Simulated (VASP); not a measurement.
Set up this calculation in VASP 6.6.1, as the native input.

- Task: single point
- Functional: r2SCAN
- Potentials or basis: VASP PAW PBE potentials, release 64 (Zn, Pt)
- Cutoff: 520 eV
- k mesh: 12 × 12 × 10
- Occupations: fermi-dirac, width 0.1 eV
- Spin: no spin polarisation
- Dipole correction: no
- Further INCAR settings: ALGO = Normal; EDIFF = 1e-06; NBANDS = 18

Crystal: ZnPt.

```
Zn Pt
1.0
     2.81618    0.00000    0.00000
     0.00000    2.81618    0.00000
     0.00000    0.00000    3.42481
Zn Pt
1 1
Direct
  0.50000 0.50000 0.50000
  0.00000 0.00000 0.00000
```

The input as run:

POSCAR

```
ZnPt
1.0
    2.8161821900      0.0000000000      0.0000000000
    0.0000000000      2.8161821900      0.0000000000
    0.0000000000      0.0000000000      3.4248138500
Zn Pt
1 1
Direct
    0.5000000000      0.5000000000      0.5000000000
    0.0000000000      0.0000000000      0.0000000000
```

INCAR.step1

```
SYSTEM = ZnPt
  ALGO = Normal
  EDIFF = 1E-4
  ENCUT = 520
  GGA = PE
  ISMEAR = -1
  LASPH = .TRUE.
  LCHARG = .FALSE.
  LREAL = .FALSE.
  LWAVE = .TRUE.
  NBANDS = 18
  NELM = 80
  PREC = Accurate
  SIGMA = 0.1
```

INCAR.step2

```
SYSTEM = ZnPt
  ALGO = Normal
  EDIFF = 1E-6
  ENCUT = 520
  ISIF = 2
  ISMEAR = -1
  ISTART = 1
  LASPH = .TRUE.
  LCHARG = .TRUE.
  LELF = .TRUE.
  LMIXTAU = .TRUE.
  LREAL = .FALSE.
  LVHAR = .TRUE.
  LWAVE = .FALSE.
  METAGGA = R2SCAN
  NBANDS = 18
  NELM = 80
  PREC = Accurate
  SIGMA = 0.1
```

KPOINTS

```
k-points
0
G
  12 12 10
  0 0 0
```

Potentials or basis: VASP PAW PBE potentials, release 64 (Zn, Pt).

Run with:

```sh
$ cat potpaw_PBE.64/Zn/POTCAR potpaw_PBE.64/Pt/POTCAR > POTCAR
$ cp INCAR.step1 INCAR
$ mpirun -np 1 vasp_std > vasp.out
$ cp INCAR.step2 INCAR
$ mpirun -np 1 vasp_std > vasp.out
```

It gave:

| Item | Value |
| --- | --- |
| Pressure | 10.1 GPa |
| Band gap on the k mesh | zero (bands 11 and 12 overlap by 5.32 eV) |

Caveat: the cell stands under pressure; the PAW data sets were made with another functional, which shifts forces and pressure a little; spin-orbit coupling is left out, which moves the levels of the heavy elements.

It took 3.8 min on 1 thread of Intel Xeon 8259CL (shared host), peak memory 0.19 GiB.
